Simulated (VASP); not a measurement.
# Gap, carriers and strain in RuSe2 (Pa-3)

The runs below take RuSe2 at its given cell and follow the band edges through several levels. The start is a cell from a database of measured crystal structures.

Main program and level: VASP 6.6.1; PBEsol, no spin polarisation; plane waves and PAW (Ru_pv, Se), in the first sound run; inputs show where later runs differ.

## Step 1: The starting structure

It takes space group Pa-3 (No. 205, cubic). Conventional cell: a = 5.934 Å, b = 5.934 Å, c = 5.934 Å, α = 90.00°, β = 90.00°, γ = 90.00°. Ru has 6 Se at 2.47 Å nearest. Nearest to Se lie 1 Se at 2.45 Å and 3 Ru at 2.47 Å. Farther neighbours and most contacts between anions are not listed.

## Step 2: Relaxation of the atoms

The cell is kept as given; the atoms are relaxed first, so that no residual force shifts the band edges.

INCAR

```
SYSTEM = RuSe2
PREC = Accurate
ENCUT = 400
EDIFF = 1E-06
NELM = 100
ISMEAR = 0
SIGMA = 0.02
LREAL = .FALSE.
ALGO = Normal
GGA = PS
NBANDS = 64
LORBIT = 11
LWAVE = .FALSE.
LCHARG = .FALSE.
KPAR = 8
IBRION = 2
NSW = 40
ISIF = 2
EDIFFG = -0.005
```

POSCAR

```
RuSe2
1.0
    5.9336000000      0.0000000000      0.0000000000
    0.0000000000      5.9336000000      0.0000000000
    0.0000000000      0.0000000000      5.9336000000
Ru Se
4 8
Direct
    0.0000000000      0.0000000000      0.0000000000
    0.5000000000      0.0000000000      0.5000000000
    0.5000000000      0.5000000000      0.0000000000
    0.0000000000      0.5000000000      0.5000000000
    0.3806500000      0.3806500000      0.3806500000
    0.1193500000      0.6193500000      0.8806500000
    0.8806500000      0.1193500000      0.6193500000
    0.6193500000      0.8806500000      0.1193500000
    0.6193500000      0.6193500000      0.6193500000
    0.8806500000      0.3806500000      0.1193500000
    0.1193500000      0.8806500000      0.3806500000
    0.3806500000      0.1193500000      0.8806500000
```

KPOINTS

```
Automatic mesh
0
Gamma
6 6 6
0 0 0
```

The projector-augmented-wave data sets are Ru_pv and Se (PBE family, release 64).

Started as:

```
> mpirun -np 8 vasp_std
```

The program printed:

```text
[banner, memory and clock lines left out]
running    8 mpi-ranks, on    1 nodes
 distrk:  each k-point on    1 cores,    8 groups
 distr:  one band on    1 cores,    1 groups

 POSCAR found type information on POSCAR RuSe
 POSCAR found :  2 types and      12 ions
|                                                                             |
|           W    W    AA    RRRRR   N    N  II  N    N   GGGG   !!!           |
|           W    W   A  A   R    R  NN   N  II  NN   N  G    G  !!!           |
|           W    W  A    A  R    R  N N  N  II  N N  N  G       !!!           |
|           W WW W  AAAAAA  RRRRR   N  N N  II  N  N N  G  GGG   !            |
|           WW  WW  A    A  R   R   N   NN  II  N   NN  G    G                |
|           W    W  A    A  R    R  N    N  II  N    N   GGGG   !!!           |
|                                                                             |
|     For optimal performance we recommend to set                             |
|       NCORE = 2 up to number-of-cores-per-socket                            |
|     NCORE specifies how many cores store one orbital (NPAR=cpu/NCORE).      |
|     This setting can greatly improve the performance of VASP for DFT.       |
|     The default, NCORE=1 might be grossly inefficient on modern             |
|     multi-core architectures or massively parallel machines. Do your        |
|     Unfortunately you need to use the default for GW and RPA                |
|     calculations (for HF NCORE is supported but not extensively tested      |
|     yet).                                                                   |
|                                                                             |

|                                                                             |
|               ----> ADVICE to this user running VASP <----                  |
|                                                                             |
|     You enforced a specific xc type in the INCAR file but a different       |
|     [... a line on the potential file left out ...]
|     I HOPE YOU KNOW WHAT YOU ARE DOING!                                     |
|                                                                             |

 LDA part: xc-table for (Slater+PW92), standard interpolation
 POSCAR, INCAR and KPOINTS ok, starting setup
 FFT: planning ... GRIDC
 FFT: planning ... GRID_SOFT
 FFT: planning ... GRID
 WAVECAR not read
 entering main loop
       N       E                     dE             d eps       ncg     rms          rms(c)
DAV:   1     0.807714162379E+03    0.80771E+03   -0.48136E+04  3568   0.126E+03
DAV:   2    -0.190701250777E+02   -0.82678E+03   -0.79890E+03  3496   0.354E+02
DAV:   3    -0.773121740257E+02   -0.58242E+02   -0.56576E+02  3712   0.832E+01
DAV:   4    -0.788983639936E+02   -0.15862E+01   -0.15784E+01  3392   0.134E+01
DAV:   5    -0.789255265996E+02   -0.27163E-01   -0.27154E-01  3984   0.175E+00    0.262E+01
DAV:   6    -0.778519553421E+02    0.10736E+01   -0.59448E+00  3232   0.135E+01    0.102E+01
DAV:   7    -0.775387223031E+02    0.31323E+00   -0.28073E+00  3232   0.943E+00    0.898E+00
DAV:   8    -0.772640236494E+02    0.27470E+00   -0.94010E-01  3160   0.553E+00    0.590E-01
DAV:   9    -0.772645889096E+02   -0.56526E-03   -0.46060E-02  3464   0.753E-01    0.356E-01
DAV:  10    -0.772638467857E+02    0.74212E-03   -0.64228E-03  3256   0.417E-01    0.101E-01
DAV:  11    -0.772638187224E+02    0.28063E-04   -0.48280E-04  3320   0.119E-01    0.353E-02
DAV:  12    -0.772638166919E+02    0.20306E-05   -0.56407E-05  3296   0.384E-02    0.113E-02
DAV:  13    -0.772638158163E+02    0.87552E-06   -0.81298E-06  3200   0.134E-02
   1 F= -.77263816E+02 E0= -.77263816E+02  d E =-.772638E+02
 curvature:   0.00 expect dE= 0.000E+00 dE for cont linesearch  0.000E+00
 trial: gam= 0.00000 g(F)=  0.370E-01 g(S)=  0.000E+00 ort = 0.000E+00 (trialstep = 0.100E+01)
 search vector abs. value=  0.370E-01
 bond charge predicted
       N       E                     dE             d eps       ncg     rms          rms(c)
DAV:   1    -0.772790566239E+02   -0.15240E-01   -0.14879E+00  3176   0.337E+00    0.555E-01
DAV:   2    -0.772870515944E+02   -0.79950E-02   -0.94852E-02  3360   0.874E-01    0.231E-01
DAV:   3    -0.772867614624E+02    0.29013E-03   -0.23664E-03  3352   0.254E-01    0.178E-01
DAV:   4    -0.772866895954E+02    0.71867E-04   -0.24072E-04  3376   0.792E-02    0.112E-01
DAV:   5    -0.772866724717E+02    0.17124E-04   -0.11775E-04  3368   0.369E-02    0.139E-02
DAV:   6    -0.772866713315E+02    0.11401E-05   -0.32889E-05  3104   0.242E-02    0.108E-02
DAV:   7    -0.772866705997E+02    0.73178E-06   -0.12479E-06  1648   0.553E-03
   2 F= -.77286671E+02 E0= -.77286671E+02  d E =-.228548E-01
 trial-energy change:   -0.022855  1 .order   -0.023069   -0.037005   -0.009134
 step:   1.3495(harm=  1.3277)  dis= 0.01164  next Energy=   -77.288257 (dE=-0.244E-01)
 bond charge predicted
       N       E                     dE             d eps       ncg     rms          rms(c)
DAV:   1    -0.772873917934E+02   -0.72046E-03   -0.18195E-01  3240   0.118E+00    0.193E-01
DAV:   2    -0.772883380458E+02   -0.94625E-03   -0.11261E-02  3360   0.304E-01    0.745E-02
DAV:   3    -0.772883012144E+02    0.36831E-04   -0.30594E-04  3336   0.920E-02    0.583E-02
DAV:   4    -0.772882915081E+02    0.97063E-05   -0.29688E-05  3344   0.276E-02    0.353E-02
DAV:   5    -0.772882891535E+02    0.23546E-05   -0.13806E-05  3160   0.126E-02    0.487E-03
DAV:   6    -0.772882890105E+02    0.14299E-06   -0.36966E-06  2504   0.835E-03
   3 F= -.77288289E+02 E0= -.77288289E+02  d E =-.244732E-01
 curvature:  -0.66 expect dE=-0.230E-06 dE for cont linesearch -0.230E-06
 trial: gam=-0.00305 g(F)=  0.347E-06 g(S)=  0.000E+00 ort = 0.113E-03 (trialstep = 0.107E+01)
 search vector abs. value=  0.103E-09
 reached required accuracy - stopping structural energy minimisation
```

Run time: 1.9 min. Hardware: 8 MPI ranks of Intel Xeon Platinum 8488C (Sapphire Rapids), shared host; peak memory 3 GiB.

The logs omit lines about the potential files and the build; timing stands in the text.

Parts of OUTCAR (step 2):

```text
ion  position               nearest neighbor table
   1  0.000  0.000  0.000-   6 2.47   7 2.47   8 2.47  10 2.47  11 2.47  12 2.47
   2  0.500  0.000  0.500-   5 2.47   7 2.47   8 2.47   9 2.47  11 2.47  12 2.47
   3  0.500  0.500  0.000-   5 2.47   6 2.47   8 2.47   9 2.47  10 2.47  12 2.47
   4  0.000  0.500  0.500-   5 2.47   6 2.47   7 2.47   9 2.47  10 2.47  11 2.47
   5  0.381  0.381  0.381-   9 2.45   3 2.47   4 2.47   2 2.47
   6  0.119  0.619  0.881-  10 2.45   3 2.47   4 2.47   1 2.47
   7  0.881  0.119  0.619-  11 2.45   2 2.47   4 2.47   1 2.47
   8  0.619  0.881  0.119-  12 2.45   2 2.47   3 2.47   1 2.47
   9  0.619  0.619  0.619-   5 2.45   3 2.47   4 2.47   2 2.47
  10  0.881  0.381  0.119-   6 2.45   3 2.47   4 2.47   1 2.47
  11  0.119  0.881  0.381-   7 2.45   2 2.47   4 2.47   1 2.47
  12  0.381  0.119  0.881-   8 2.45   2 2.47   3 2.47   1 2.47

  LATTYP: Found a simple cubic cell.
 ALAT       =     5.9336000000

 Subroutine GETGRP returns: Found 24 space group operations
 (whereof  6 operations were pure point group operations)

The static configuration has the point symmetry S_6 .
 The point group associated with its full space group is T_h .

 Found     24 irreducible k-points:

   k-points           NKPTS =     24   k-points in BZ     NKDIM =     24   number of bands    NBANDS=     64

   dimension x,y,z NGX =    40 NGY =   40 NGZ =   40
   dimension x,y,z NGXF=    80 NGYF=   80 NGZF=   80

   ENCUT  =  400.0 eV  29.40 Ry    5.42 a.u.   9.68  9.68  9.68*2*pi/ulx,y,z

   NELECT =     104.0000    total number of electrons

 k-points in reciprocal lattice and weights: Automatic mesh
   0.00000000  0.00000000  0.00000000       0.005
   0.16666667  0.00000000  0.00000000       0.028
   0.33333333  0.00000000  0.00000000       0.028
   0.50000000  0.00000000  0.00000000       0.014
   0.16666667  0.16666667  0.00000000       0.056
   0.33333333  0.16666667  0.00000000       0.056
  -0.16666667  0.33333333  0.00000000       0.056
   0.50000000  0.16666667  0.00000000       0.028
  -0.16666667  0.50000000  0.00000000       0.028
[...]
0.50000000  0.50000000  0.33333333       0.028
   0.50000000  0.50000000  0.50000000       0.005

 average (electrostatic) potential at core
       1 -71.4512       2 -71.4512       3 -71.4512       4 -71.4512       5 -51.3845
       6 -51.3845       7 -51.3845       8 -51.3845       9 -51.3845      10 -51.3845
      11 -51.3845      12 -51.3845

 E-fermi :   7.2647

 k-point     1 :       0.0000    0.0000    0.0000
  band No.  band energies     occupation
    ...
     48       6.4573      2.00000
     49       6.8031      2.00000
     50       6.8031      2.00000
     51       6.8031      2.00000
     52       6.8067      2.00000
     53       7.3458      0.00000
     54       9.0317      0.00000
     55       9.0317      0.00000
     56       9.0317      0.00000
     57       9.5704      0.00000
    ...

 k-point     2 :       0.1667    0.0000    0.0000
  band No.  band energies     occupation
    ...
     48       6.4878      2.00000
     49       6.7166      2.00000
     50       6.8063      2.00000
     51       6.8827      2.00000
     52       6.9192      2.00000
     53       7.6996      0.00000
     54       8.9096      0.00000
     55       9.0177      0.00000
     56       9.0898      0.00000
     57       9.3737      0.00000
    ...

 k-point     3 :       0.3333    0.0000    0.0000
  band No.  band energies     occupation
    ...
     48       6.6315      2.00000
     49       6.6982      2.00000
     50       6.9436      2.00000
     51       7.0246      2.00000
     52       7.1575      2.00000
     53       8.3780      0.00000
     54       8.7351      0.00000
     55       9.2047      0.00000
     56       9.2351      0.00000
     57       9.3837      0.00000
    ...

  Total       -1.7907254     -1.7907254     -1.7907254     -0.0000000      0.0000000      0.0000000
  in kB      -13.7336119    -13.7336119    -13.7336119     -0.0000000      0.0000000      0.0000000
  external PRESSURE =     -13.7336119 kB  Pullay stress =       0.0000000 kB

  energy-cutoff  :      400.00
  volume of cell :      208.91
      direct lattice vectors                 reciprocal lattice vectors
     5.933600000  0.000000000  0.000000000     0.168531751  0.000000000  0.000000000
     0.000000000  5.933600000  0.000000000     0.000000000  0.168531751  0.000000000
     0.000000000  0.000000000  5.933600000     0.000000000  0.000000000  0.168531751

 POSITION                                       TOTAL-FORCE (eV/Angst)
 -----------------------------------------------------------------------------------
      0.00000      0.00000      0.00000         0.000000      0.000000     -0.000000
      2.96680      0.00000      2.96680         0.000000      0.000000     -0.000000
      2.96680      2.96680      0.00000         0.000000      0.000000     -0.000000
      0.00000      2.96680      2.96680         0.000000      0.000000     -0.000000
      2.24699      2.24699      2.24699        -0.000548     -0.000548     -0.000548
      0.71981      3.68661      5.21379         0.000548      0.000548     -0.000548
      5.21379      0.71981      3.68661        -0.000548      0.000548      0.000548
      3.68661      5.21379      0.71981         0.000548     -0.000548      0.000548
      3.68661      3.68661      3.68661         0.000548      0.000548      0.000548
      5.21379      2.24699      0.71981        -0.000548     -0.000548      0.000548
      0.71981      5.21379      2.24699         0.000548     -0.000548     -0.000548
      2.24699      0.71981      5.21379        -0.000548      0.000548     -0.000548
 -----------------------------------------------------------------------------------
    total drift:                                0.000000      0.000000     -0.000000

  FREE ENERGIE OF THE ION-ELECTRON SYSTEM (eV)
  ---------------------------------------------------
  free  energy   TOTEN  =       -77.2882890105 eV

  energy  without entropy=      -77.2882890105  energy(sigma->0) =      -77.28828901

 reached required accuracy - stopping structural energy minimisation

 total charge
# of ion       s       p       d       tot
------------------------------------------
    1        0.315   6.278   6.139  12.732
    2        0.315   6.278   6.139  12.732
    3        0.315   6.278   6.139  12.732
    4        0.315   6.278   6.139  12.732
    5        1.462   2.263   0.104   3.829
    6        1.462   2.263   0.104   3.829
    7        1.462   2.263   0.104   3.829
    8        1.462   2.263   0.104   3.829
    9        1.462   2.263   0.104   3.829
   10        1.462   2.263   0.104   3.829
   11        1.462   2.263   0.104   3.829
   12        1.462   2.263   0.104   3.829
--------------------------------------------------
tot         12.956  43.216  25.391  81.563

[... 3 further parts left out ...]
```

CONTCAR:

```
RuSe2
   1.00000000000000
     5.9336000000000002    0.0000000000000000    0.0000000000000000
     0.0000000000000000    5.9336000000000002    0.0000000000000000
     0.0000000000000000    0.0000000000000000    5.9336000000000002
  Ru              Se
     4     8
Direct
     0.0000000000000000    0.0000000000000000    0.0000000000000000
     0.5000000000000000    0.0000000000000000    0.5000000000000000
     0.5000000000000000    0.5000000000000000    0.0000000000000000
     0.0000000000000000    0.5000000000000000    0.5000000000000000
     0.3786884965382886    0.3786884965382886    0.3786884965382886
     0.1213115034617113    0.6213115034617114    0.8786884965382886
     0.8786884965382886    0.1213115034617113    0.6213115034617114
     0.6213115034617114    0.8786884965382886    0.1213115034617113
     0.6213115034617114    0.6213115034617114    0.6213115034617114
     0.8786884965382886    0.3786884965382886    0.1213115034617113
     0.1213115034617113    0.8786884965382886    0.3786884965382886
     0.3786884965382886    0.1213115034617113    0.8786884965382886
```

This run has no spin polarisation, although Ru can carry a moment. The gap is read on the k-mesh alone, so it is an upper bound where the band edges lie off the mesh. LASPH is off, so gradient terms of the non-spherical density inside the spheres are left out; for open d or f shells this can shift gaps and moments. The PAW data sets were made with PBE, which is usual practice but a small mismatch for other functionals. The run keeps the 24 symmetry operations of its start, so it cannot find a distortion of lower symmetry.

Relaxation path:

```tsv
step	energy less that of the first step (eV)	largest force (eV/Å)
1	0.0000	0.3096
2	-0.0229	0.0764
3	-0.0245	0.0009
```

The atoms that moved most (Å):

```tsv
atom	dx	dy	dz	length
Se9	0.012	0.012	0.012	0.020
Se7	-0.012	0.012	0.012	0.020
Se6	0.012	0.012	-0.012	0.020
Se8	0.012	-0.012	0.012	0.020
Se12	-0.012	0.012	-0.012	0.020
Se11	0.012	-0.012	-0.012	0.020
Se10	-0.012	-0.012	0.012	0.020
Se5	-0.012	-0.012	-0.012	0.020
```

Final coordinates:

```xyz
12
Lattice="5.9336 0.0000 0.0000 0.0000 5.9336 0.0000 0.0000 0.0000 5.9336" Properties=species:S:1:pos:R:3 pbc="T T T"
Ru    0.0000    0.0000    0.0000
Ru    2.9668    0.0000    2.9668
Ru    2.9668    2.9668    0.0000
Ru    0.0000    2.9668    2.9668
Se    2.2470    2.2470    2.2470
Se    0.7198    3.6866    5.2138
Se    5.2138    0.7198    3.6866
Se    3.6866    5.2138    0.7198
Se    3.6866    3.6866    3.6866
Se    5.2138    2.2470    0.7198
Se    0.7198    5.2138    2.2470
Se    2.2470    0.7198    5.2138
```

Numbers from this step:

```
SCF cycles                     : 26
electrons                      : 104
bands                          : 64
irreducible k-points           : 24
symmetry operations            : 24
free energy (TOTEN)            : -77.2883 eV
Fermi energy                   : 7.265 eV
pressure                       : -1.373 GPa
metallic                       : no
valence top at k               : 0.3333, 0, 0
conduction bottom at k         : 0, 0, 0
least direct gap at k          : 0, 0, 0
gap on the k-mesh              : 0.1883 eV
least direct gap on the k-mesh : 0.5391 eV
```

The relaxation ends 2.0 meV an atom lower, with a largest force of 9.5e-4 eV/Å.

(Continued in part 2 of 7.)

[Lines on the potential files, build, host, timing and source positions are cut from VASP's logs without a mark.]

[Logs are printed without paths, hosts, clocks, repeated set-up lines and the standing remarks that a program may print on its own settings, such as how far it seeks lower states.]

[Hosts, paths, dates, database ids (printed as entryN), source tags and the programs' standing remarks are cut or masked in the printed files.]

[In band tables of VASP the shares of atoms and orbitals are scaled to a sum of 1 inside the atoms' spheres.]

[Gaps and slopes under strain along one axis are those of the sampled path and mesh points; where strain splits equal valleys, another of them can be the edge.]
